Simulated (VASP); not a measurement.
# LiMg (Pm-3m) in VASP: a series of runs

Runs on LiMg. Level: PBEsol. Tasks: single point, relaxation of the atoms.

Program: VASP 6.6.1. These are calculated values, not measurements. Logs are shortened: lines on timing, memory, paths and dates and some standing lists are left out, and cuts for length are marked.

### Step 1. The cell of the first run

Symmetry: Pm-3m, No. 221, cubic system. The conventional cell has a = 3.415 Å, b = 3.415 Å, c = 3.415 Å, α = 90.00°, β = 90.00°, γ = 90.00°. Within 3.9 Å of Li (site symmetry m-3m) lie 8 Mg at 2.96 Å and 6 Li at 3.42 Å. Within 3.9 Å of Mg (site symmetry m-3m) lie 8 Li at 2.96 Å and 6 Mg at 3.42 Å.

### Step 2. Single point, PBEsol

Input file INCAR:

```
PREC = Accurate
ENCUT = 520
EDIFF = 1E-6
ISMEAR = -1
SIGMA = 0.05
LREAL = F
LASPH = T
NELM = 60
ALGO = Normal
ISIF = 2
LWAVE = F
LCHARG = T
GGA = PS
LELF = T
LVHAR = T
NBANDS = 10
```

Input file KPOINTS:

```
regular mesh
0
Gamma
  11 11 11
```

Input file POSCAR:

```
LiMg
1.0
    3.4153260000      0.0000000000      0.0000000000
    0.0000000000      3.4153260000      0.0000000000
    0.0000000000      0.0000000000      3.4153260000
Li Mg
1 1
Direct
    0.0000000000      0.0000000000      0.0000000000
    0.5000000000      0.5000000000      0.5000000000
```

Potentials or basis: VASP PAW PBE potentials, release 64 (Li_sv, Mg).

Launch:

```
> cat potpaw_PBE.64/Li_sv/POTCAR potpaw_PBE.64/Mg/POTCAR > POTCAR
> mpirun -np 1 vasp_std > vasp.out
```

OUTCAR:

```text
PREC = Accurate
   ENCUT = 520
   EDIFF = 1E-6
   ISMEAR = -1
   LREAL = F
   LASPH = T
   NELM = 60
   ISIF = 2
   GGA = PS

 ion  position               nearest neighbor table
   1  0.000  0.000  0.000-   2 2.96   2 2.96   2 2.96   2 2.96   2 2.96   2 2.96   2 2.96   2 2.96

   2  0.500  0.500  0.500-   1 2.96   1 2.96   1 2.96   1 2.96   1 2.96   1 2.96   1 2.96   1 2.96

  LATTYP: Found a simple cubic cell.
 ALAT       =     3.4153260000

  Lattice vectors:

 A1 = (   3.4153260000,   0.0000000000,   0.0000000000)
 A2 = (   0.0000000000,   3.4153260000,   0.0000000000)
 A3 = (   0.0000000000,   0.0000000000,   3.4153260000)

Analysis of symmetry for initial positions (statically):
=====================================================================
 Subroutine PRICEL returns:
 Original cell was already a primitive cell.

 Routine SETGRP: Setting up the symmetry group for a
 simple cubic supercell.

 Subroutine GETGRP returns: Found 48 space group operations
 (whereof 48 operations were pure point group operations)
 out of a pool of 48 trial point group operations.

The static configuration has the point symmetry O_h .

Analysis of symmetry for dynamics (positions and initial velocities):
=====================================================================
 Subroutine PRICEL returns:
 Original cell was already a primitive cell.

 Routine SETGRP: Setting up the symmetry group for a
 simple cubic supercell.

 Subroutine GETGRP returns: Found 48 space group operations
 (whereof 48 operations were pure point group operations)
 out of a pool of 48 trial point group operations.

The dynamic configuration has the point symmetry O_h .

 Subroutine INISYM returns: Found 48 space group operations
 (whereof 48 operations are pure point group operations),
 and found     1 'primitive' translations

----------------------------------------------------------------------------------------

                                     Primitive cell

  volume of cell :      39.8379

  direct lattice vectors                    reciprocal lattice vectors
     3.415326000  0.000000000  0.000000000     0.292797818  0.000000000  0.000000000
     0.000000000  3.415326000  0.000000000     0.000000000  0.292797818  0.000000000
     0.000000000  0.000000000  3.415326000     0.000000000  0.000000000  0.292797818

  length of vectors
[... 86 lines left out ...]
   IBRION =     -1    ionic relax: 0-MD 1-quasi-New 2-CG
   NFREE  =      0    steps in history (QN), initial steepest desc. (CG)
   ISIF   =      2    stress and relaxation
   ISYM   =      2    0-nonsym 1-usesym 2-fastsym
   POTIM  = 0.5000    time-step for ionic-motion
   TEBEG  =    0.0;   TEEND  =   0.0 temperature during run
   PSTRESS=    0.0 pullay stress
   NELECT =       5.0000    total number of electrons
   NUPDOWN=      -1.0000    fix difference up-down
   EMIN   =  10.00;   EMAX   =-10.00  energy-range for DOS
   EFERMI =   0.00;   METHOD = LEGACY
   ISMEAR =    -1;   SIGMA  =   0.05  broadening in eV -4-tet -1-fermi 0-gaus
   EFERMI_NEDOS =   21; number of points for ismear=-14 and -15
   IALGO  =     38    algorithm
   IMIX   =      4    mixing-type and parameters
     AMIX     =   0.40;   BMIX     =  1.00
     AMIX_MAG =   1.60;   BMIX_MAG =  1.00
  volume/ion in A,a.u.               =      19.92       134.42
  Fermi-wavevector in a.u.,A,eV,Ry     =   0.819658  1.548929  9.140927  0.671839
  Thomas-Fermi vector in A             =   1.930502
   LORBIT       =      0    0 simple, 1 ext, 2 COOP (PROOUT), +10 PAW based schemes
   GGA     = PS    functional components
   LHFCALC =     F    Hartree Fock is set to
   AEXX    =    0.0000 exact exchange contribution
   IVDW    =     0    specifies the selected vdW correction
   LEPSILON=     F    determine dielectric tensor
   LRPA    =     F    only Hartree local field effects (RPA)
 non-spin polarized calculation
  energy-cutoff  :      520.00
  volume of cell :       39.84
 maximum number of plane-waves:      1086
 NGX is ok and might be reduce to    28
   NGX = 13   NGY = 13   NGZ = 13

 number of electron       4.9999996 magnetization

 Free energy of the ion-electron system (eV)
  ---------------------------------------------------
  ext. energy  EPLUGINS =         0.00000000
  ---------------------------------------------------
  free energy    TOTEN  =        -3.81813007 eV

  energy without entropy =       -3.81100749  energy(sigma->0) =       -3.81456878

 E-fermi :   1.7763     XC(G=0):  -8.1034

 val. band max:        1.7274835360   @ k =   0.3636   0.2727   0.0909
 cond. band min:       1.7996384498   @ k =   0.3636   0.3636   0.0909
 fundamental gap:      0.0721549138
 Fermi energy:         1.7762935770

 k-point     1 :       0.0000    0.0000    0.0000
  band No.  band energies     occupation
      1     -43.6316      2.00000
      2      -3.7582      2.00000
      3       6.9387      0.00000
      4       6.9387      0.00000
      5       6.9387      0.00000
      6       7.7384      0.00000
      7       7.7384      0.00000
      8      13.5381      0.00000
      9      17.8539      0.00000
     10      17.8579      0.00000
[... 287 lines left out ...]
 k-point    24 :       0.2727    0.0909    0.0909
  band No.  band energies     occupation
      1     -43.6303      2.00000
      2      -2.7422      2.00000
      3       2.5007      0.00000
      4       6.1868      0.00000
      5       7.3547      0.00000
      6      10.4268      0.00000
      7      12.0341      0.00000
      8      12.0972      0.00000
      9      12.8683      0.00000
     10      15.3768      0.00000

 [... further k-points ...]

------------------------ aborting loop because EDIFF is reached ----------------------------------------

  FORCE on cell =-STRESS in cart. coord.  units (eV):
  Direction    XX          YY          ZZ          XY          YZ          ZX
  --------------------------------------------------------------------------------------
  -------------------------------------------------------------------------------------
  Total       -0.0211304     -0.0211304     -0.0211304      0.0000000      0.0000000     -0.0000000
  in kB       -0.8498093     -0.8498093     -0.8498093      0.0000000      0.0000000     -0.0000000
  external PRESSURE =      -0.8498093 kB  Pullay stress =       0.0000000 kB

 VOLUME and BASIS-vectors are now :
 -----------------------------------------------------------------------------
  energy-cutoff  :      520.00
  volume of cell :       39.84
      direct lattice vectors                 reciprocal lattice vectors
     3.415326000  0.000000000  0.000000000     0.292797818  0.000000000  0.000000000
     0.000000000  3.415326000  0.000000000     0.000000000  0.292797818  0.000000000
     0.000000000  0.000000000  3.415326000     0.000000000  0.000000000  0.292797818

 POSITION                                       TOTAL-FORCE (eV/Angst)
 -----------------------------------------------------------------------------------
      0.00000      0.00000      0.00000         0.000000      0.000000      0.000000
      1.70766      1.70766      1.70766         0.000000      0.000000      0.000000
 -----------------------------------------------------------------------------------
    total drift:                               -0.000000     -0.000000     -0.000000

  FREE ENERGIE OF THE ION-ELECTRON SYSTEM (eV)
  ---------------------------------------------------
  free  energy   TOTEN  =        -3.8181300678 eV

  energy  without entropy=       -3.8110074891  energy(sigma->0) =       -3.81456878
```

stdout:

```text
POSCAR found type information on POSCAR LiMg
 POSCAR found :  2 types and       2 ions
 scaLAPACK will be used
 -----------------------------------------------------------------------------
|                                                                             |
|                                                                             |
|     You enforced a specific xc type in the INCAR file but a different       |
|     I HOPE YOU KNOW WHAT YOU ARE DOING!                                     |
|                                                                             |
 -----------------------------------------------------------------------------

 LDA part: xc-table for (Slater+PW92), standard interpolation
 POSCAR, INCAR and KPOINTS ok, starting setup
 FFT: planning ... GRIDC
 FFT: planning ... GRID_SOFT
 FFT: planning ... GRID
 WAVECAR not read
 entering main loop
```

Wall time 15 s (1 thread of Intel Xeon 8259CL, shared host); peak memory 0.17 GiB.

Results:

| Quantity | Value |
| --- | --- |
| Free energy | -3.8181 eV |
| Band gap on the k mesh | zero (an odd number of electrons rules out a gap without spin polarisation) |

Caveat: the cutoff is under 1.25 times the usual one of these potentials, so pressure, stress and relaxed cells hold a basis-set (Pulay) error; the PAW data sets were made with another functional, which shifts forces and pressure a little.

### Step 3. Relaxation of the atoms, PBEsol

This run uses another cell than the first one, of 7.97 Å³/atom.

Input file INCAR:

```
SYSTEM = LiMg
ALGO     = Normal         ! electronic algorithm
EDIFF    = 1E-7           ! SCF threshold, eV
EDIFFG   = -0.01          ! ionic threshold
ENCUT    = 520            ! plane-wave cutoff, eV
GGA      = PS             ! functional
IBRION   = 2              ! ionic algorithm
ISIF     = 2              ! what is computed and relaxed
ISMEAR   = -1             ! smearing method
LASPH    = .TRUE.         ! aspherical terms in the spheres
LCHARG   = .FALSE.        ! write CHGCAR
LREAL    = .FALSE.        ! projectors in reciprocal space
LWAVE    = .FALSE.        ! write WAVECAR
NELM     = 60             ! most SCF steps
NSW      = 50             ! ionic steps
PREC     = Accurate       ! precision mode
SIGMA    = 0.05           ! smearing width, eV
```

Input file KPOINTS:

```
k-points
0
G
  11 11 11
  0 0 0
```

Input file POSCAR:

```
LiMg
1.0
    2.5164337124      0.0000000000      0.0000000000
    0.0000000000      2.5164337124      0.0000000000
    0.0000000000      0.0000000000      2.5164337124
Li Mg
1 1
Direct
    0.0000000000      0.0000000000      0.0000000000
    0.5000000000      0.5000000000      0.5000000000
```

Potentials or basis: VASP PAW PBE potentials, release 64 (Li_sv, Mg).

Launch:

```
> cat potpaw_PBE.64/Li_sv/POTCAR potpaw_PBE.64/Mg/POTCAR > POTCAR
> mpirun -np 1 vasp_std > vasp.out
```

It took 5.9 s on 1 thread of Intel Xeon 8259CL, shared host; peak memory 0.12 GiB.

The run converged. Its results:

```
Free energy            : 0.9282 eV
Band gap on the k mesh : zero (an odd number of electrons rules out a gap without spin polarisation)
```

Final structure:
```cif
data_structure
_symmetry_space_group_name_H-M 'P 1'
_symmetry_Int_Tables_number 1
_cell_length_a 2.5164
_cell_length_b 2.5164
_cell_length_c 2.5164
_cell_angle_alpha 90.000
_cell_angle_beta 90.000
_cell_angle_gamma 90.000
_cell_volume 15.94
loop_
_atom_site_label
_atom_site_type_symbol
_atom_site_fract_x
_atom_site_fract_y
_atom_site_fract_z
_atom_site_occupancy
Li1 Li 0.00000 0.00000 0.00000 1
Mg1 Mg 0.50000 0.50000 0.50000 1
```

Levels at points of the mesh, in eV from the Fermi level:
```
           k point  band 1  band 2  band 3  band 4  band 5  band 6
(0.00, 0.00, 0.00)  -45.12   -7.76    8.42    8.42    9.66    9.66
```

Caveat: the cutoff is under 1.25 times the usual one of these potentials, so pressure, stress and relaxed cells hold a basis-set (Pulay) error; the relaxation stopped at its first step, so nothing moved; the PAW data sets were made with another functional, which shifts forces and pressure a little.

### Step 4. Relaxation of the atoms, PBEsol

This run uses another cell than the first one, of 11.95 Å³/atom.

Input file INCAR:

```
SYSTEM = LiMg
ALGO = Normal
EDIFF = 1E-7
EDIFFG = -0.01
ENCUT = 520
GGA = PS
IBRION = 2
ISIF = 2
ISMEAR = -1
LASPH = .TRUE.
LCHARG = .FALSE.
LREAL = .FALSE.
LWAVE = .FALSE.
NELM = 80
NSW = 50
PREC = Accurate
SIGMA = 0.05
```

KPOINTS is that of step 3.

Input file POSCAR:

```
LiMg
1.0
    2.8805975110      0.0000000000      0.0000000000
    0.0000000000      2.8805975110      0.0000000000
    0.0000000000      0.0000000000      2.8805975110
Li Mg
1 1
Direct
    0.0000000000      0.0000000000      0.0000000000
    0.5000000000      0.5000000000      0.5000000000
```

Launch:

```
> cat potpaw_PBE.64/Li_sv/POTCAR potpaw_PBE.64/Mg/POTCAR > POTCAR
> mpirun -np 1 vasp_std > vasp.out
```

It took 6.2 s on 1 thread of Intel Xeon 8259CL, shared host; peak memory 0.14 GiB.

Results (log left out):

```
Free energy            : -2.6585 eV
Band gap on the k mesh : zero (an odd number of electrons rules out a gap without spin polarisation)
```

Final structure:
```
Li Mg
1.0
     2.88060    0.00000    0.00000
     0.00000    2.88060    0.00000
     0.00000    0.00000    2.88060
Li Mg
1 1
Direct
  0.00000 0.00000 0.00000
  0.50000 0.50000 0.50000
```

Levels at points of the mesh, in eV from the Fermi level:
```csv
k point,band 1,band 2,band 3,band 4,band 5,band 6
"(0.00, 0.00, 0.00)",-44.80,-6.86,7.35,7.35,7.43,7.43
```

Caveat: the cutoff is under 1.25 times the usual one of these potentials, so pressure, stress and relaxed cells hold a basis-set (Pulay) error; the relaxation stopped at its first step, so nothing moved; the PAW data sets were made with another functional, which shifts forces and pressure a little.

### Step 5. The runs side by side

```csv
task,cell,gap on the mesh (eV)
single point,"a = 3.415 Å, 2 atoms",none
relaxation of the atoms,"atoms relaxed from a = 2.516 Å, 2 atoms",none
relaxation of the atoms,"atoms relaxed from a = 2.881 Å, 2 atoms",none
```

Alike in all rows: level PBEsol; potentials or basis VASP PAW PBE potentials, release 64 (Li_sv, Mg); no spin polarisation; k mesh 11 × 11 × 11; cutoff (eV) 520; smearing fermi-dirac 0.05 eV.

Caveats: the cutoff is under 1.25 times the usual one of these potentials, so pressure, stress and relaxed cells hold a basis-set (Pulay) error; the PAW data sets were made with another functional, which shifts forces and pressure a little; the relaxation stopped at its first step, so nothing moved (at least some runs).

Absolute energies hang on the potentials; compare differences alone.
